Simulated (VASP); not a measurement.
# How PAW data sets and SCF threshold change a VASP run on ZrPbO3, part 2 of 2

How sensitive are energy and pressure of ZrPbO3 to the PAW data sets and SCF threshold? The series runs use LDA. The start is a computed cell from the Materials Project.

VASP 6.6.1, plane waves and PAW; the level of theory is named at each step.

Still holding for the runs below: Spin-orbit coupling is off here; with elements this heavy it splits and shifts levels by tenths of an eV or more.

So far. Step 6 (PAW data sets: hard 64: Zr sv Pb d O h): With 44 valence electrons the pressure is -10.50 GPa, +0.75 GPa from the first of the series, after 14 cycles in 37 s. Step 7 (PAW data sets: soft 64: Zr sv Pb d O s): With 44 valence electrons the pressure is -10.61 GPa, +0.64 GPa from the first of the series, after 13 cycles in 7.8 s.

## (8) The PAW data sets series as a table

This step: convergence of LDA results with the datasets; plane waves and PAW (VASP 6.6.1).

Derived from the runs above.

Results of the series, by row:

| setting | status | pressure (GPa) | gap (eV) | SCF cycles | wall time (s) |
| --- | --- | --- | --- | --- | --- |
| minimal 64: Zr_sv Pb O, 520 eV | converged | -11.25 | 2.157 | 14 | 8.8 |
| recommended 64: Zr_sv Pb_d O, 520 eV | converged | -10.65 | 2.167 | 13 | 9.6 |
| recommended 54: Zr_sv Pb_d O, 520 eV | converged | -10.65 | 2.167 | 13 | 9.6 |
| gw 64: Zr_sv_GW Pb_d_GW O_GW, 540 eV | converged | -11.16 | 2.174 | 14 | 15.6 |
| hard 64: Zr_sv Pb_d O_h, 1000 eV | converged | -10.5 | 2.17 | 14 | 37 |
| soft 64: Zr_sv Pb_d O_s, 400 eV | converged | -10.61 | 2.166 | 13 | 7.8 |

## (9) SCF threshold: EDIFF = 0.01

This step: LDA; plane waves and PAW (Zr_sv, Pb_d, O) (VASP 6.6.1).

EDIFF stops the electronic loop; forces need it tighter than energies do.

Contents of INCAR:

```
SYSTEM = ZrPbO3
PREC = Accurate
ENCUT = 520
EDIFF = 0.01
NELM = 100
ISMEAR = -1
SIGMA = 0.05
LREAL = .FALSE.
ALGO = Normal
GGA = CA
NBANDS = 28
LASPH = .TRUE.
LORBIT = 11
LWAVE = .FALSE.
LCHARG = .FALSE.
KPAR = 4
ISIF = 2
```

Contents of POSCAR:

```
ZrPbO3
1.0
    4.2089330000      0.0000000000      0.0000000000
    0.0000000000      4.2089330000      0.0000000000
    0.0000000000      0.0000000000      4.2089330000
Zr Pb O
1 1 3
Direct
    0.0000000000      0.0000000000      0.0000000000
    0.5000000000      0.5000000000      0.5000000000
    0.5000000000      0.0000000000      0.0000000000
    0.0000000000      0.0000000000      0.5000000000
    0.0000000000      0.5000000000      0.0000000000
```

Contents of KPOINTS:

```
Automatic mesh
0
Gamma
6 6 6
0 0 0
```

The projector-augmented-wave data sets are Zr_sv, Pb_d and O (PBE family, release 64).

Started as:

```bash
$ mpirun -np 4 vasp_std
```

The program printed:

```text
[... set-up lines as in an earlier step ...]
 entering main loop
       N       E                     dE             d eps       ncg     rms          rms(c)
[... 8 cycles as in an earlier step ...]
DAV:   9    -0.431397696786E+02   -0.17739E-03   -0.59957E-02  1308   0.155E+00
   1 F= -.43139770E+02 E0= -.43139770E+02  d E =-.604501E-10
```

Elapsed: 7.4 s, on 4 MPI ranks of AMD EPYC 7R43, shared host; peak memory 0.6 GiB; 27 s of CPU time.

From OUTCAR (step 9):

```text
   NELECT =      44.0000    total number of electrons

 E-fermi :   5.8776

 k-point     1 :       0.0000    0.0000    0.0000
  band No.  band energies     occupation
    ...
     18       3.7712      2.00000
     19       3.7712      2.00000
     20       4.2675      2.00000
     21       4.2675      2.00000
     22       4.2675      2.00000
     23       8.2110      0.00000
     24       8.2110      0.00000
     25       8.2110      0.00000
     26      10.7894      0.00000
     27      10.7894      0.00000
    ...

  Total       -4.8994772     -4.8994772     -4.8994772     -0.0000000      0.0000000      0.0000000
  in kB     -105.2796137   -105.2796137   -105.2796137     -0.0000000      0.0000000      0.0000000
  external PRESSURE =    -105.2796137 kB  Pullay stress =       0.0000000 kB

  FREE ENERGIE OF THE ION-ELECTRON SYSTEM (eV)
  ---------------------------------------------------
  free  energy   TOTEN  =       -43.1397696786 eV

  energy  without entropy=      -43.1397696786  energy(sigma->0) =      -43.13976968

[... 9 parts as in an earlier step ...]

[... 9 further parts left out ...]
```

This step gave:

```yaml
scf_cycles: 9
free_energy_toten: -43.14 eV
fermi_energy: 5.878 eV
pressure: -10.53 GPa
least_direct_gap_on_the_k_mesh: 2.306 eV
```

The series starts at -8.6280 eV an atom and -10.53 GPa, after 9 cycles in 7.4 s.

## (10) SCF threshold: EDIFF = 0.001

INCAR, as its differences from that of step 9:

```diff
@@ -3,3 +3,3 @@
 ENCUT = 520
-EDIFF = 0.01
+EDIFF = 0.001
 NELM = 100
```

POSCAR is that of step 9.

KPOINTS is that of step 9.

Started as:

```bash
$ mpirun -np 4 vasp_std
```

The program printed:

```text
[... set-up lines as in an earlier step ...]
 entering main loop
       N       E                     dE             d eps       ncg     rms          rms(c)
[... 9 cycles as in an earlier step ...]
DAV:  10    -0.431396728669E+02    0.18705E-03   -0.62236E-03  1284   0.920E-01
   1 F= -.43139673E+02 E0= -.43139673E+02  d E =-.767634E-10
```

Wall time 8 s (4 MPI ranks); peak memory 0.58 GiB.

From OUTCAR (step 10):

```text
  Total       -5.2753346     -5.2753346     -5.2753346     -0.0000000      0.0000000     -0.0000000
  in kB     -113.3560103   -113.3560103   -113.3560103     -0.0000000      0.0000000     -0.0000000
  external PRESSURE =    -113.3560103 kB  Pullay stress =       0.0000000 kB

  FREE ENERGIE OF THE ION-ELECTRON SYSTEM (eV)
  ---------------------------------------------------
  free  energy   TOTEN  =       -43.1396728669 eV

  energy  without entropy=      -43.1396728668  energy(sigma->0) =      -43.13967287

[... 3 parts as in an earlier step ...]

[... 1 further part left out ...]
[key lines of the parts left out:]
E-fermi :   5.8108
```

Against the run before the energy moves by +0.02 meV an atom and the pressure by -0.81 GPa, after 10 cycles in 8 s.

## (11) SCF threshold: EDIFF = 1E-04

INCAR, as its differences from that of step 10:

```diff
@@ -3,3 +3,3 @@
 ENCUT = 520
-EDIFF = 0.001
+EDIFF = 1E-04
 NELM = 100
```

POSCAR is that of step 10.

KPOINTS is that of step 10.

Started as:

```bash
$ mpirun -np 4 vasp_std
```

The program printed:

```text
[... set-up lines as in an earlier step ...]
 entering main loop
       N       E                     dE             d eps       ncg     rms          rms(c)
[... 10 cycles as in an earlier step ...]
DAV:  11    -0.431395952896E+02    0.83020E-04   -0.90424E-04  1336   0.411E-01
   1 F= -.43139595E+02 E0= -.43139595E+02  d E =-.979338E-10
```

Elapsed: 8.4 s, on 4 MPI ranks; peak memory 0.6 GiB; 31 s of CPU time.

From OUTCAR (step 11):

```text
  Total       -4.8711838     -4.8711838     -4.8711838     -0.0000000      0.0000000     -0.0000000
  in kB     -104.6716484   -104.6716484   -104.6716484     -0.0000000      0.0000000     -0.0000000
  external PRESSURE =    -104.6716484 kB  Pullay stress =       0.0000000 kB

  FREE ENERGIE OF THE ION-ELECTRON SYSTEM (eV)
  ---------------------------------------------------
  free  energy   TOTEN  =       -43.1395952896 eV

  energy  without entropy=      -43.1395952895  energy(sigma->0) =      -43.13959529

[... 3 parts as in an earlier step ...]

[... 1 further part left out ...]
[key lines of the parts left out:]
E-fermi :   5.7982
```

Against the run before the energy moves by +0.02 meV an atom and the pressure by +0.87 GPa, after 11 cycles in 8.4 s.

## (12) SCF threshold: EDIFF = 1E-05

INCAR, as its differences from that of step 11:

```diff
@@ -3,3 +3,3 @@
 ENCUT = 520
-EDIFF = 1E-04
+EDIFF = 1E-05
 NELM = 100
```

POSCAR is that of step 11.

KPOINTS is that of step 11.

Started as:

```bash
$ mpirun -np 4 vasp_std
```

The program printed:

```text
[... set-up lines as in an earlier step ...]
 entering main loop
       N       E                     dE             d eps       ncg     rms          rms(c)
[... 11 cycles as in an earlier step ...]
DAV:  12    -0.431395863991E+02    0.89469E-05   -0.68857E-05  1460   0.100E-01
   1 F= -.43139586E+02 E0= -.43139586E+02  d E =-.930785E-10
```

Run time: 9.2 s. Hardware: 4 MPI ranks; peak memory 0.58 GiB.

From OUTCAR (step 12):

```text
  Total       -4.9500316     -4.9500316     -4.9500316      0.0000000     -0.0000000      0.0000000
  in kB     -106.3659238   -106.3659238   -106.3659238      0.0000000     -0.0000000      0.0000000
  external PRESSURE =    -106.3659238 kB  Pullay stress =       0.0000000 kB

  FREE ENERGIE OF THE ION-ELECTRON SYSTEM (eV)
  ---------------------------------------------------
  free  energy   TOTEN  =       -43.1395863991 eV

  energy  without entropy=      -43.1395863990  energy(sigma->0) =      -43.13958640

[... 3 parts as in an earlier step ...]

[... 1 further part left out ...]
[key lines of the parts left out:]
E-fermi :   5.7989
```

Against the run before the energy stays within 0.01 meV an atom; the pressure moves by -0.17 GPa, after 12 cycles in 9.2 s.

## (13) SCF threshold: EDIFF = 1E-06

INCAR, as its differences from that of step 12:

```diff
@@ -3,3 +3,3 @@
 ENCUT = 520
-EDIFF = 1E-05
+EDIFF = 1E-06
 NELM = 100
```

POSCAR is that of step 12.

KPOINTS is that of step 12.

Started as:

```bash
$ mpirun -np 4 vasp_std
```

The program printed:

```text
[... set-up lines as in an earlier step ...]
 entering main loop
       N       E                     dE             d eps       ncg     rms          rms(c)
[... 13 cycles as in an earlier step ...]
   1 F= -.43139587E+02 E0= -.43139587E+02  d E =-.923803E-10
```

Run time: 10 s. Hardware: 4 MPI ranks; peak memory 0.6 GiB; 37 s of CPU time.

Parts of OUTCAR (step 13):

```text
[... 6 parts as in an earlier step ...]

[... 1 further part left out ...]
[key lines of the parts left out:]
E-fermi :   5.7996
```

Against the run before the energy stays within 0.01 meV an atom; the pressure moves by -0.02 GPa, after 13 cycles in 10 s.

## (14) SCF threshold: EDIFF = 1E-08

INCAR, as its differences from that of step 13:

```diff
@@ -3,3 +3,3 @@
 ENCUT = 520
-EDIFF = 1E-06
+EDIFF = 1E-08
 NELM = 100
```

POSCAR is that of step 13.

KPOINTS is that of step 13.

Started as:

```bash
$ mpirun -np 4 vasp_std
```

The program printed:

```text
[... set-up lines as in an earlier step ...]
 entering main loop
       N       E                     dE             d eps       ncg     rms          rms(c)
[... 12 cycles as in an earlier step ...]
DAV:  13    -0.431395873836E+02   -0.92689E-06   -0.73406E-06  1752   0.207E-02    0.470E-03
DAV:  14    -0.431395873103E+02    0.73373E-07   -0.69610E-07  1464   0.641E-03    0.144E-03
DAV:  15    -0.431395873022E+02    0.80427E-08   -0.87919E-08  1404   0.279E-03
   1 F= -.43139587E+02 E0= -.43139587E+02  d E =-.925508E-10
```

Wall time 11 s (4 MPI ranks); peak memory 0.6 GiB; 42 s of CPU time.

From OUTCAR (step 14):

```text
  Total       -4.9611928     -4.9611928     -4.9611928     -0.0000000      0.0000000     -0.0000000
  in kB     -106.6057541   -106.6057541   -106.6057541     -0.0000000      0.0000000     -0.0000000
  external PRESSURE =    -106.6057541 kB  Pullay stress =       0.0000000 kB

  FREE ENERGIE OF THE ION-ELECTRON SYSTEM (eV)
  ---------------------------------------------------
  free  energy   TOTEN  =       -43.1395873022 eV

  energy  without entropy=      -43.1395873021  energy(sigma->0) =      -43.13958730

[... 3 parts as in an earlier step ...]

[... 1 further part left out ...]
[key lines of the parts left out:]
E-fermi :   5.7997
```

Against the run before the energy stays within 0.01 meV an atom; the pressure moves by -0.01 GPa, after 15 cycles in 11 s.

## (15) The SCF threshold series as a table

This step: convergence of LDA results with the threshold; plane waves and PAW (VASP 6.6.1).

No new run; the numbers come from the runs before.

Differences are taken from the run with EDIFF = 1E-08. Results of the series, by row:

| setting | status | energy less the reference (meV/atom) | pressure (GPa) | gap (eV) | SCF cycles | wall time (s) |
| --- | --- | --- | --- | --- | --- | --- |
| EDIFF = 0.01 | converged | -0.03648 | -10.53 | 2.166 | 9 | 7.4 |
| EDIFF = 0.001 | converged | -0.01711 | -11.34 | 2.17 | 10 | 8 |
| EDIFF = 1E-04 | converged | -0.001598 | -10.47 | 2.164 | 11 | 8.4 |
| EDIFF = 1E-05 | converged | 1.80e-4 | -10.64 | 2.167 | 12 | 9.2 |
| EDIFF = 1E-06 | converged | -1.60e-5 | -10.65 | 2.167 | 13 | 10 |
| EDIFF = 1E-08 | converged | 0 | -10.66 | 2.167 | 15 | 11.2 |

## (16) Outcome

* spread of the pressure over the PAW data sets: 0.747 GPa
* SCF threshold from which the energy stays within 10 meV/atom of the reference: EDIFF = 0.01
* SCF threshold from which the energy stays within 1 meV/atom of the reference: EDIFF = 0.01
* SCF threshold from which the pressure stays within 0.2 GPa of the reference: EDIFF = 1E-04
* spread of the pressure over the SCF threshold: 0.868 GPa
* spread of the energy over the SCF threshold: 0.0367 meV/atom

**Reading.** The choice of data set moves the pressure between -11.25 GPa (minimal 64: Zr_sv Pb O) and -10.50 GPa (hard 64: Zr_sv Pb_d O_h); the cutoffs differ too (1000, 400, 520 and 540 eV). The gap moves by up to 0.02 eV. From EDIFF = 0.01 on, the energy stays within 1 meV an atom of the reference, at 66 % of its time. The pressure holds within 0.2 GPa from EDIFF = 1E-04 on. The loosest stop saves 6 of 15 cycles and costs -0.0 meV an atom, +0.13 GPa. Data sets differ in their zero of energy, so energies are not compared. Forces vanish by symmetry in this cell, so the series can't test them.

[Lines on the potential files, build, host, timing and source positions are cut from VASP's logs without a mark.]

[Logs are printed without paths, hosts, clocks, repeated set-up lines and the standing remarks that a program may print on its own settings, such as how far it seeks lower states.]

[Hosts, paths, dates, database ids (printed as entryN), source tags and the programs' standing remarks are cut or masked in the printed files.]

[A measured line is paired with the nearest computed mode of its activity, which favours agreement.]

[In band tables of VASP the shares of atoms and orbitals are scaled to a sum of 1 inside the atoms' spheres.]
